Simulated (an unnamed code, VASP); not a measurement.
# BaMg3 in VASP and in the unnamed code

The input INCAR:

```
ALGO = Fast ; EDIFF = 1E-6
ENCUT = 520 ; GGA = PE
ISIF = 2 ; ISMEAR = 0
LASPH = True ; LCHARG = False
LREAL = False ; LWAVE = False
NBANDS = 16 ; NELM = 100
PREC = Accurate ; SIGMA = 0.1
```

Contents of KPOINTS:

```
k-points
0
Gamma
  15 15 4
```

Contents of POSCAR:

```
BaMg3
1.0
    3.4953314968      0.0000000000      0.0000000000
   -1.7476657485      3.0270458710      0.0000000000
    0.0000000000      0.0000000000     10.7174843291
Ba Mg
1 3
Direct
    0.6666666700      0.3333333300      0.5000000000
    0.6666666700      0.3333333300      0.0000000000
    0.0000000000      0.0000000000      0.2281800000
    0.0000000000      0.0000000000      0.7718200000
```

Input for the unnamed code:

```yaml
crystal:
  lattice:
    - [3.4953314968, 0.0, 0.0]
    - [-1.7476657485, 3.027045871, 0.0]
    - [0.0, 0.0, 10.7174843291]
  atoms:
    - { symbol: Ba, position: [0.66666667, 0.33333333, 0.5] }
    - { symbol: Mg, position: [0.66666667, 0.33333333, 0.0] }
    - { symbol: Mg, position: [0.0, 0.0, 0.22818] }
    - { symbol: Mg, position: [0.0, 0.0, 0.77182] }
basis:
  ecutwfc: 420
kpoints:
  mp_grid: { grid: [15, 15, 4] }
hamiltonian:
  xc: pbe
scf:
  occupations: { method: gaussian, width: 0.1 }
output:
  forces: true
  stress: true
  eigenvalues: true
  populations: true
```

Alike in both runs: task single point; functional PBE; k mesh 15 × 15 × 4; occupations gaussian, width 0.1 eV; no spin polarisation.

|  | VASP | unnamed code |
| --- | --- | --- |
| version | VASP 6.6.1 | unnamed code |
| potentials or method | VASP PAW PBE potentials, release 64 (Ba_sv, Mg) | scalar-relativistic, plane waves, PAW |
| plane-wave cutoff (eV) | 520 | 420 |
| valence electrons in the cell | 16 | 40 |

|  | VASP | unnamed code | unnamed code less VASP |
| --- | --- | --- | --- |
| gap on the k mesh at the Fermi level (eV) | none | none | - |
| pressure (GPa) | 2.0 | 1.7 | -0.23 |
| largest component of the traceless stress (GPa) | 1.24 | 1.39 | +0.143 |
| rms of the force components (eV/Å) | 0.136 | 0.126 | -0.0102 |

Atom by atom the forces differ by 0.010 eV/Å (rms over components). A gap of «none» marks a metal or a gap that the smearing closes. The two sets of potentials don't hold the same shells in valence.

Spin-orbit coupling is left out, which matters for the levels of Ba.

How long it took:

|  | VASP | unnamed code |
| --- | --- | --- |
| wall time | not given | 24 s |
| run on | 1 core | 1 thread |
| processor | Intel Xeon 6975P-C (Granite Rapids) | not recorded |
| launch command | `mpirun -np 1 vasp_std > vasp.out` | `dft run input.yaml --threads 1 --pin off --max-ram 1331MiB --backend cpu --events-out ev --progress --plain --runs-dir out` |

Each run was timed once on a host shared with other jobs, which can slow it. A run may also have computed things that aren't shown. The unnamed code was a development build.
